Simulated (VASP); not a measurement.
Input of a VASP 6.6.1 run:

Contents of INCAR:

```
SYSTEM = SrC2
PREC = Accurate
ENCUT = 600
EDIFF = 1E-7
ISMEAR = 0
SIGMA = 0.02
LREAL = .False.
LASPH = .True.
NELM = 60
ALGO = Normal
ISIF = 3
LWAVE = .False.
LCHARG = .False.
GGA = PS
IBRION = 2
NSW = 90
EDIFFG = -0.005
```

KPOINTS

```
Automatic mesh
0
Gamma
  8 8 4
  0 0 0
```

File POSCAR:

```
SrC2
1.0
    3.5291315300     -2.2158347100      0.0000000000
    3.5291315300      2.2158347100      0.0000000000
   -2.3854673200      0.0000000000      7.4143934600
Sr C
2 4
Direct
    0.1788309600      0.8211690400      0.7500000000
    0.8211690400      0.1788309600      0.2500000000
    0.4222677100      0.1283946000      0.5576086700
    0.8716054000      0.5777322900      0.9423913300
    0.1283946000      0.4222677100      0.0576086700
    0.5777322900      0.8716054000      0.4423913300
```

Potentials or basis: VASP PAW PBE potentials, release 64 (Sr_sv, C).

Launch:

```console
$ cat potpaw_PBE.64/Sr_sv/POTCAR potpaw_PBE.64/C/POTCAR > POTCAR
$ mpirun -np 1 vasp_std > vasp.out
```

(1) What does it give for the space group after relaxing (to 0.05 Å)?

(2) Estimate the relaxed cell.

(3) Estimate the relaxed volume.

Results:

(1) C2/c (No. 15).

(2) a = 4.112 Å, b = 4.112 Å, c = 7.723 Å, α = 104.94°, β = 104.94°, γ = 64.47°.

(3) 18.71 Å³/atom.

Caveat: the standard files for N, O and F lose accuracy on very short bonds; the PAW data sets were made with another functional, which shifts forces and pressure a little.

Cost: the PBEsol cell relaxation behind this (6 atoms in its input) took 63 min (wall time) on one MPI rank of Intel Xeon Platinum 8259CL (Skylake/Cascade Lake). The host was shared with other jobs, which can slow a run.
